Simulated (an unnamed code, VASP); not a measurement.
**Al22Ge19O71 (glassy 63GeO2-37Al2O3 (mol %)): VASP beside the unnamed code**

Wanted: the spread between two codes on one cell, functional and k mesh. Of the first pair: The structure shown is the start of the unnamed-code relaxation below; VASP solves that cell, so the two are compared at the walk's first step.

Main program and level: unnamed code; plane waves, with VASP 6.6.1 beside it; revPBE.

### 1. The structure

The cell holds 112 atoms: 19 Ge, 22 Al and 71 O. Its edges and angles: a = 11.371 Å, b = 11.371 Å, c = 11.371 Å, α = 90.0°, β = 90.0°, γ = 90.0°. As first built, before any earlier steps moved the atoms or strained the cell (in the runner's words): 112 atoms (19 Ge, 22 Al, 71 O) placed at random at 3.4 g/cm^3, melted at 4000 K for 10 ps at fixed volume with the Morse and Coulomb pair potential with partial charges (Pedone, Malavasi, Menziani, Cormack and Segre, J. Phys. Chem. B 110, 11780 (2006)). Quenched from 4000 K to 300 K at 20 K/ps and fixed volume, held 10 ps at zero pressure.

### 2. The unnamed code: relaxation, revPBE

The unnamed code runs on its default PAW (the set named soft_2) files.

The two programs are compared at the cell with which this relaxation starts, whose forces are those of its first step.

input.yaml

```yaml
crystal:
  lattice:
    - [11.37131, 0.0, 0.0]
    - [0.0, 11.37131, 0.0]
    - [0.0, 0.0, 11.37131]
  atoms:
    - { symbol: Ge, position: [0.1901, 0.91055, 0.9096] }
    - { symbol: Ge, position: [0.04949, 0.76346, 0.28942] }
    - { symbol: Ge, position: [0.054, 0.83728, 0.65991] }
    - { symbol: Ge, position: [0.73997, 0.12769, 0.49315] }
    - { symbol: Ge, position: [0.1184, 0.36236, 0.53624] }
    - { symbol: Ge, position: [0.32298, 0.16192, 0.4727] }
    - { symbol: Ge, position: [0.45166, 0.33844, 0.29757] }
    - { symbol: Ge, position: [0.71754, 0.40487, 0.37428] }
    - { symbol: Ge, position: [0.66694, 0.54573, 0.63756] }
    - { symbol: Ge, position: [0.9389, 0.05819, 0.96907] }
    - { symbol: Ge, position: [0.3023, 0.23013, 0.06662] }
    - { symbol: Ge, position: [0.9858, 0.46696, 0.30287] }
    - { symbol: Ge, position: [0.9746, 0.40088, 0.79109] }
    - { symbol: Ge, position: [0.18873, 0.58604, 0.6665] }
    - { symbol: Ge, position: [0.28562, 0.94879, 0.29559] }
    - { symbol: Ge, position: [0.76565, 0.18224, 0.7804] }
    - { symbol: Ge, position: [0.49043, 0.11943, 0.85747] }
    - { symbol: Ge, position: [0.98261, 0.66412, 0.03326] }
    - { symbol: Ge, position: [0.73292, 0.51345, 0.0463] }
    - { symbol: Al, position: [0.55482, 0.88966, 0.84079] }
    - { symbol: Al, position: [0.43602, 0.71824, 0.60306] }
    - { symbol: Al, position: [0.49186, 0.37695, 0.71625] }
    - { symbol: Al, position: [0.65738, 0.26769, 0.0229] }
    - { symbol: Al, position: [0.48267, 0.94843, 0.09576] }
    - { symbol: Al, position: [0.93288, 0.34396, 0.05026] }
    - { symbol: Al, position: [0.04619, 0.19702, 0.18291] }
    - { symbol: Al, position: [0.78502, 0.8472, 0.97583] }
    - { symbol: Al, position: [0.34757, 0.72291, 0.07686] }
    - { symbol: Al, position: [0.17891, 0.46877, 0.94887] }
    - { symbol: Al, position: [0.82632, 0.64343, 0.82973] }
[... 76 atom lines left out ...]
    - { symbol: O, position: [0.01091, 0.36239, 0.18763] }
    - { symbol: O, position: [0.35873, 0.68795, 0.22578] }
    - { symbol: O, position: [0.43092, 0.41522, 0.57862] }
    - { symbol: O, position: [0.64606, 0.41694, 0.71111] }
    - { symbol: O, position: [0.58828, 0.39821, 0.3024] }
    - { symbol: O, position: [0.17804, 0.19442, 0.13144] }
kpoints:
  mp_grid: { grid: [1, 1, 1] }
hamiltonian:
  xc: revpbe
scf:
  occupations: { method: gaussian, width: 0.05 }
output:
  forces: true
relax:
  f_tol: 0.05
  max_steps: 150
  cell: {}
```

Started as:

```console
$ dft run input.yaml --threads 4 --pin off --max-ram 12288MiB --backend cpu --events-out ev --progress --plain --runs-dir out
```

Numbers of over 12 decimals in the logs are rounded to 6 here.

Log:

```text
Engine: dft, x86_64-unknown-linux-gnu
Pseudopotentials: kind: paw
Pseudopotential: Ge, paw, valence charge 14, recommended cutoff 420 eV (normal), Ge.paw
Pseudopotential: Al, paw, valence charge 3, recommended cutoff 420 eV (normal), Al.paw
Pseudopotential: O, paw, valence charge 6, recommended cutoff 420 eV (normal), O.paw
Functional definition: revPBE
  parameter kappa = 1.245
  parameter beta = 0.066725
  exchange = pbe_x(kappa = kappa, mu = beta*pi^2/3)
  correlation = pbe_c(beta = beta)
Crystal: 112 atoms, lattice volume = 1470.386 Å³
Basis set: ecut = 420 eV, 28671 PW (Γ), exchange–correlation on 160×160×160 points (8 copies of the dense FFT grid, shifted against one another)
Bands: 491, of which v1, the nominal top of the filled ones, is band 379 counted from 1 (378 counted from 0)
Symmetry: 1 space group operations
Space group: P1 (ITA 1), of the structure as read, at distance tolerance 1.1e-4 Å
k-points: 1
Non-local potential: Ge, projectors of the file, l = 0: 2, l = 1: 2, l = 2: 3, l = 3: 1
Non-local potential: Al, projectors of the file, l = 0: 2, l = 1: 2, l = 2: 1
Non-local potential: O, projectors of the file, l = 0: 2, l = 1: 2, l = 2: 1
PAW form: soft (Blöchl's): semilocal exchange-correlation on the pseudo side does not see the compensation charge
PAW frozen core: Ge, regenerated for the run's functional, and the local potential with it (the file was generated under x = pbe(κ = 0.804, μ = 0.219515), c = pbe(β = 0.066725))
PAW frozen core: Al, regenerated for the run's functional, and the local potential with it (the file was generated under x = pbe(κ = 0.804, μ = 0.219515), c = pbe(β = 0.066725))
PAW frozen core: O, regenerated for the run's functional, and the local potential with it (the file was generated under x = pbe(κ = 0.804, μ = 0.219515), c = pbe(β = 0.066725))
PAW one-centre angular grid: Ge, 590 points (default); XC on 64 Gauss nodes
PAW one-centre angular grid: Al, 110 points (default); XC on 64 Gauss nodes
PAW one-centre angular grid: O, 110 points (default); XC on 64 Gauss nodes
Initial density: superposition of atomic densities (neutral atoms: chi_scale 0, normalization atom), corrected by the library's trained network
Initial wavefunctions: pseudopotential atomic-orbital guess
Functional: x = revpbe(κ = 1.245, μ = 0.219515), c = pbe(β = 0.066725)
SCF iter   1: F=—  HF=-133981.038103 eV  |F-HF|=—  |Δ(HF+E_count)|=         —  Δρ=4.36e-3  dr2=3.09e-1  ethr=1.77e-3  ⟨swp⟩=6.0  Hψ=1993  notcnv=0  defer=27
preconditioner: auto → Resta (q_TF=auto, 2.443 Å⁻¹)  ε∞=2.9  [insulator: Δε(μ)=2.288 eV  Ē_g=19.540 eV  σ=0.050 eV  W_gap=1.00  n_scr=364 (ndim 8)  ℏωp=26.7 eV  f_vac=0.157  D(μ)=0.00/eV (n_scr^D=0)  ε∞_Penn≈2.9]
SCF iter   2: F=—  HF=-133981.006501 eV  |F-HF|=—  |Δ(HF+E_count)|=   3.16e-2  Δρ=2.20e-3  dr2=4.53e-2  ethr=4.08e-5  ⟨swp⟩=2.0  Hψ=856  notcnv=0  defer=105
SCF iter   3: F=—  HF=-133981.010894 eV  |F-HF|=—  |Δ(HF+E_count)|=   4.39e-3  Δρ=8.56e-4  dr2=1.28e-2  ethr=5.98e-6  ⟨swp⟩=2.0  Hψ=614  notcnv=0  defer=105
SCF iter   4: F=—  HF=-133981.013379 eV  |F-HF|=—  |Δ(HF+E_count)|=   2.48e-3  Δρ=2.48e-4  dr2=9.65e-4  ethr=1.69e-6  ⟨swp⟩=2.0  Hψ=614  notcnv=0  defer=105
SCF iter   5: F=—  HF=-133981.013777 eV  |F-HF|=—  |Δ(HF+E_count)|=   3.99e-4  Δρ=1.26e-4  dr2=2.21e-4  ethr=1.27e-7  ⟨swp⟩=2.0  Hψ=747  notcnv=0  defer=105
SCF iter   6: F=—  HF=-133981.013917 eV  |F-HF|=—  |Δ(HF+E_count)|=   1.40e-4  Δρ=3.79e-5  dr2=2.17e-5  ethr=2.91e-8  ⟨swp⟩=2.0  Hψ=638  notcnv=0  defer=105
SCF iter   7: F=—  HF=-133981.013569 eV  |F-HF|=—  |Δ(HF+E_count)|=   3.48e-4  Δρ=1.68e-5  dr2=4.04e-6  ethr=2.86e-9  ⟨swp⟩=2.0  Hψ=765  notcnv=0  defer=105
SCF iter   8: F=—  HF=-133981.013573 eV  |F-HF|=—  |Δ(HF+E_count)|=   3.50e-6  Δρ=6.15e-6  dr2=5.07e-7  ethr=5.32e-10  ⟨swp⟩=2.0  Hψ=738  notcnv=0  defer=105
SCF iter   9: F=—  HF=-133981.013573 eV  |F-HF|=—  |Δ(HF+E_count)|=   3.95e-7  Δρ=3.45e-6  dr2=1.45e-7  ethr=1.32e-11  ⟨swp⟩=4.0  Hψ=1505  notcnv=0
SCF iter  10: F=-133981.013573 eV  HF=-133981.013573 eV  |F-HF|=1.67e-8  |Δ(HF+E_count)|=   2.58e-8  Δρ=8.24e-7  dr2=9.80e-9  ethr=1.32e-11  ⟨swp⟩=4.0  Hψ=1357  notcnv=0
SCF 1 converged in 10 iterations: F = -133981.013573 eV  dr2 = 9.80e-9
  greatest PAW one-centre occupation: 0.999 electrons in one spin orbital (limit 2), on the Ge atom at site 16 (counted from 0), in its partial waves of l = 2
relax step   1: F+E_penalty+E_count = -133981.01357321 eV  Δ(F+E_penalty+E_count) = +0.000e0 eV  max|allowed force component| = 3.722e0 eV/Å  Δτ_max = 0.0000 Å  P = +13.226 GPa  Ω = 1470.386 Å³  (10 SCF iters, dr2 threshold 1.00e-7 eV, accepted)
Crystal: 112 atoms, lattice volume = 1529.990 Å³
Basis set: ecut = 420 eV, 29905 PW (Γ), exchange–correlation on 160×160×160 points (8 copies of the dense FFT grid, shifted against one another)
Initial density: handed on by an earlier stage of this run
[...]
- { symbol: Ge, position: [0.310952, 0.141629, 0.464374] }
    - { symbol: Ge, position: [0.442388, 0.321815, 0.307184] }
    - { symbol: Ge, position: [0.702499, 0.405633, 0.400146] }
    - { symbol: Ge, position: [0.661257, 0.550228, 0.633575] }
    - { symbol: Ge, position: [0.958162, 0.075730, 0.964238] }
    - { symbol: Ge, position: [0.312347, 0.248114, 0.071940] }
    - { symbol: Ge, position: [0.970527, 0.464388, 0.313528] }
    - { symbol: Ge, position: [0.979177, 0.389733, 0.787917] }
    - { symbol: Ge, position: [0.186205, 0.589232, 0.683153] }
    - { symbol: Ge, position: [0.274278, 0.939045, 0.288576] }
    - { symbol: Ge, position: [0.776704, 0.187285, 0.788964] }
    - { symbol: Ge, position: [0.489906, 0.130904, 0.853878] }
    - { symbol: Ge, position: [0.986563, 0.651010, 0.037224] }
    - { symbol: Ge, position: [0.699385, 0.504698, 0.037588] }
    - { symbol: Al, position: [0.562287, 0.894628, 0.850861] }
    - { symbol: Al, position: [0.427506, 0.713371, 0.596563] }
    - { symbol: Al, position: [0.497620, 0.374780, 0.701304] }
    - { symbol: Al, position: [0.658211, 0.263134, 0.031576] }
    - { symbol: Al, position: [0.462172, 0.962266, 0.098047] }
    - { symbol: Al, position: [0.933374, 0.370532, 0.053853] }
    - { symbol: Al, position: [0.043379, 0.201355, 0.185420] }
    - { symbol: Al, position: [0.801901, 0.847641, 0.969993] }
    - { symbol: Al, position: [0.357018, 0.722420, 0.067857] }
    - { symbol: Al, position: [0.171227, 0.471146, 0.938705] }
    - { symbol: Al, position: [0.825388, 0.612874, 0.831147] }
    - { symbol: Al, position: [0.533408, 0.965437, 0.601174] }
    - { symbol: Al, position: [0.609150, 0.750549, 0.154622] }
    - { symbol: Al, position: [0.905897, 0.998895, 0.347442] }
    - { symbol: Al, position: [0.428928, 0.731656, 0.329245] }
    - { symbol: Al, position: [0.719733, 0.00730846, 0.144757] }
    - { symbol: Al, position: [0.439641, 0.632478, 0.813823] }
    - { symbol: Al, position: [0.290582, 0.954141, 0.655264] }
    - { symbol: Al, position: [0.612427, 0.939498, 0.334936] }
    - { symbol: Al, position: [0.760765, 0.818324, 0.691571] }
    - { symbol: Al, position: [0.358419, 0.492150, 0.479901] }
    - { symbol: Al, position: [0.434279, 0.457414, 0.961517] }
    - { symbol: O, position: [0.181655, 0.488121, 0.790552] }
    - { symbol: O, position: [0.294133, 0.391475, 0.998605] }
    - { symbol: O, position: [0.286884, 0.972347, 0.804464] }
    - { symbol: O, position: [0.487246, 0.808643, 0.078864] }
    - { symbol: O, position: [0.761589, 0.977098, 0.289307] }
    - { symbol: O, position: [0.889865, 0.721418, 0.931123] }
    - { symbol: O, position: [0.524155, 1.003512, 0.960425] }
    - { symbol: O, position: [0.433481, 0.195030, 0.389989] }
    - { symbol: O, position: [0.987079, 0.092762, 0.263744] }
    - { symbol: O, position: [0.713179, 0.139527, 0.661598] }
    - { symbol: O, position: [0.218264, 0.056184, 0.376353] }
    - { symbol: O, position: [0.215389, 0.247015, 0.525880] }
    - { symbol: O, position: [0.646315, 0.861754, 0.611871] }
    - { symbol: O, position: [0.401397, 0.645613, 0.460059] }
    - { symbol: O, position: [0.151620, 0.914492, 0.607706] }
    - { symbol: O, position: [0.701186, 0.151436, 0.110943] }
    - { symbol: O, position: [0.321116, 0.661660, 0.702223] }
    - { symbol: O, position: [0.043250, 0.375933, 0.930754] }
    - { symbol: O, position: [0.367872, 0.068030, 0.581455] }
    - { symbol: O, position: [0.373544, 0.163865, 0.960544] }
    - { symbol: O, position: [0.764366, 0.656284, 0.697908] }
    - { symbol: O, position: [0.256559, 0.819661, 1.003646] }
    - { symbol: O, position: [0.817455, 0.452023, 0.308765] }
    - { symbol: O, position: [0.651004, 0.196041, 0.886983] }
[...]
- { symbol: O, position: [0.774957, 0.364711, 0.050337] }
    - { symbol: O, position: [0.694584, 0.536072, 0.486711] }
    - { symbol: O, position: [0.00510082, 0.363207, 0.194518] }
    - { symbol: O, position: [0.372851, 0.668895, 0.206698] }
    - { symbol: O, position: [0.441358, 0.414559, 0.570948] }
    - { symbol: O, position: [0.649981, 0.413495, 0.691257] }
    - { symbol: O, position: [0.583109, 0.387476, 0.308039] }
    - { symbol: O, position: [0.189919, 0.215632, 0.147424] }
```

The job ended after 6.5 min (4 threads of Intel Xeon at 2.80GHz (Skylake/Cascade Lake), shared host; peak memory 2.3 GiB).

In the SCF lines HF is the Harris–Foulkes energy and dr2 the Hartree energy of the density residual, in eV; the loop may stop once dr2 is under the threshold and the program's other checks hold. Hψ counts applications of the Hamiltonian.

### 3. VASP: single point, revPBE, start cell, pair 1

The same cell, functional, mesh and smearing now go to VASP, with its own data sets.

Lines of VASP's logs that name or quote its potential files are left out.

INCAR

```
SYSTEM = Al22Ge19O71
PREC = Accurate
ENCUT = 520
EDIFF = 1E-06
NELM = 120
ISMEAR = 0
SIGMA = 0.05
LREAL = Auto
ALGO = Normal
GGA = RE
NBANDS = 464
LORBIT = 11
LWAVE = .FALSE.
LCHARG = .FALSE.
ISIF = 2
LASPH = .TRUE.
GGA_COMPAT = .FALSE.
EFERMI = MIDGAP
NCORE = 4
```

POSCAR

```
Al22Ge19O71
1.0
   11.3713100000      0.0000000000      0.0000000000
    0.0000000000     11.3713100000      0.0000000000
    0.0000000000      0.0000000000     11.3713100000
Ge Al O
19 22 71
Direct
    0.1901012284      0.9105459265      0.9095961679
    0.0494929784      0.7634564531      0.2894213595
    0.0540043320      0.8372825998      0.6599063784
    0.7399675147      0.1276897736      0.4931533834
    0.1184032447      0.3623593060      0.5362442850
    0.3229794984      0.1619162612      0.4726983962
    0.4516630010      0.3384394586      0.2975734546
    0.7175426578      0.4048697995      0.3742840535
    0.6669416277      0.5457330774      0.6375606680
    0.9388979810      0.0581903053      0.9690704061
    0.3022958656      0.2301317966      0.0666238103
    0.9857967112      0.4669558740      0.3028674796
    0.9746018708      0.4008772956      0.7910873945
    0.1887293548      0.5860362614      0.6665019246
    0.2856223250      0.9487913002      0.2955859967
    0.7656461745      0.1822393374      0.7804026097
    0.4904272243      0.1194321499      0.8574737651
    0.9826132609      0.6641187339      0.0332591408
    0.7329234714      0.5134500774      0.0463007340
    0.5548173429      0.8896600304      0.8407914304
    0.4360183655      0.7182373887      0.6030615646
    0.4918606563      0.3769486541      0.7162499307
    0.6573824828      0.2676912335      0.0228997363
    0.4826708620      0.9484307437      0.0957585362
    0.9328828429      0.3439621293      0.0502580617
    0.0461864112      0.1970221549      0.1829076861
    0.7850194920      0.8472023012      0.9758330395
    0.3475676945      0.7229070353      0.0768600979
    0.1789063881      0.4687674507      0.9488704468
    0.8263164051      0.6434263071      0.8297285009
[... 76 atom lines left out ...]
    0.0109134304      0.3623856882      0.1876300971
    0.3587273586      0.6879506407      0.2257787361
    0.4309178098      0.4152204100      0.5786228676
    0.6460557315      0.4169440460      0.7111141988
    0.5882787471      0.3982126949      0.3024013944
    0.1780357760      0.1944191127      0.1314360439
```

KPOINTS

```
Automatic mesh
0
Gamma
1 1 1
0 0 0
```

The projector-augmented-wave data sets are Ge_d, Al and O (PBE family, release 64).

Started as:

```console
$ mpirun -np 16 vasp_gam
```

Log:

```text
[banner, memory and clock lines left out]
running   16 mpi-ranks, on    1 nodes
[...]
|                                                                             |
|               ----> ADVICE to this user running VASP <----                  |
|                                                                             |
|     You enforced a specific xc type in the INCAR file but a different       |
|     [... a line on the potential file left out ...]
|     I HOPE YOU KNOW WHAT YOU ARE DOING!                                     |
|                                                                             |

 LDA part: xc-table for (Slater+PW92), standard interpolation
 POSCAR, INCAR and KPOINTS ok, starting setup
[...]
entering main loop
       N       E                     dE             d eps       ncg     rms          rms(c)
DAV:   1     0.237040260185E+05    0.23704E+05   -0.24887E+05  1232   0.365E+03
DAV:   2     0.450264265410E+04   -0.19201E+05   -0.18140E+05  1000   0.103E+03
DAV:   3    -0.241997915597E+03   -0.47446E+04   -0.44566E+04  1032   0.358E+02
DAV:   4    -0.819775936238E+03   -0.57778E+03   -0.56729E+03  1096   0.143E+02
[...]
DAV:  19    -0.714876086921E+03   -0.17504E-05   -0.21784E-05  1328   0.164E-02    0.566E-03
DAV:  20    -0.714876088667E+03   -0.17462E-05   -0.68590E-06   984   0.106E-02    0.295E-03
DAV:  21    -0.714876089055E+03   -0.38810E-06   -0.23543E-06   776   0.538E-03
   1 F= -.71487609E+03 E0= -.71487609E+03  d E =0.000000E+00
```

From OUTCAR (step 3):

```text
  Total      107.1664303    114.7670104    123.4427563    -10.9690176     -6.8738696      6.7937686
  in kB      116.7717662    125.0535870    134.5069407    -11.9521715     -7.4899751      7.4026947
  external PRESSURE =     125.4440980 kB  Pullay stress =       0.0000000 kB

  FREE ENERGIE OF THE ION-ELECTRON SYSTEM (eV)
  ---------------------------------------------------
  free  energy   TOTEN  =      -714.8760890551 eV

  energy  without entropy=     -714.8760890551  energy(sigma->0) =     -714.87608906

[... 3 further parts left out ...]
[key lines of the parts left out:]
E-fermi :   3.6226
```

The run ends at a pressure of 12.54 GPa, with forces up to 4.2 eV/Å.

### 4. Comparison

Known differences besides the potentials themselves: the cutoff is 420 eV in the unnamed code and 520 eV in VASP (PREC = Accurate, projectors in real space); the unnamed code makes its cores anew for this functional, VASP keeps those of its PBE data sets. Total energies have different zeros and are not compared.

Forces on 9 of the 112 atoms, those with the largest forces and the largest differences (eV/Å; atoms numbered as in POSCAR):

| atom | unnamed code x, y, z | VASP x, y, z |
| --- | --- | --- |
| Ge8 | -1.109, -1.009, 3.722 | -1.115, -0.961, 3.672 |
| Ge14 | -1.788, 1.786, 2.603 | -1.762, 1.810, 2.600 |
| Ge19 | 0.772, 1.629, -2.807 | 0.678, 1.691, -2.760 |
| Al29 | -2.594, 1.002, -3.079 | -2.596, 1.002, -3.107 |
| O61 | 0.913, -1.811, -1.594 | 0.852, -1.721, -1.488 |
| O75 | 0.732, 2.884, 2.544 | 0.724, 2.801, 2.496 |
| O86 | -2.793, 1.994, 0.115 | -2.675, 1.923, 0.083 |
| O94 | -2.848, 0.644, 2.988 | -2.722, 0.592, 2.885 |
| O112 | 0.435, -0.752, -0.200 | 0.594, -0.691, -0.295 |

The forces differ by 39 meV/Å r.m.s., which is 3.2 % of the r.m.s. force of 1.214 eV/Å (both taken over all components).

### 5. The unnamed code: relaxation, revPBE

This run makes the geometry at which the two programs are then compared. The cell compared in this pair holds 1562.11 Å³, against 1470.39 Å³ for the pair before.

The structure compared here is the end of the unnamed-code relaxation.

This is the run of step 2 again, met here at its other cell.

(Continued in part 2 of 2.)

[Lines on the potential files, build, host, timing and source positions are cut from VASP's logs without a mark.]

[Logs are printed without paths, hosts, clocks, repeated set-up lines and the standing remarks that a program may print on its own settings, such as how far it seeks lower states.]

[Hosts, paths, dates, database ids (printed as entryN), source tags and the programs' standing remarks are cut or masked in the printed files.]

[VASP runs that did not converge can be left out without a line of their own.]
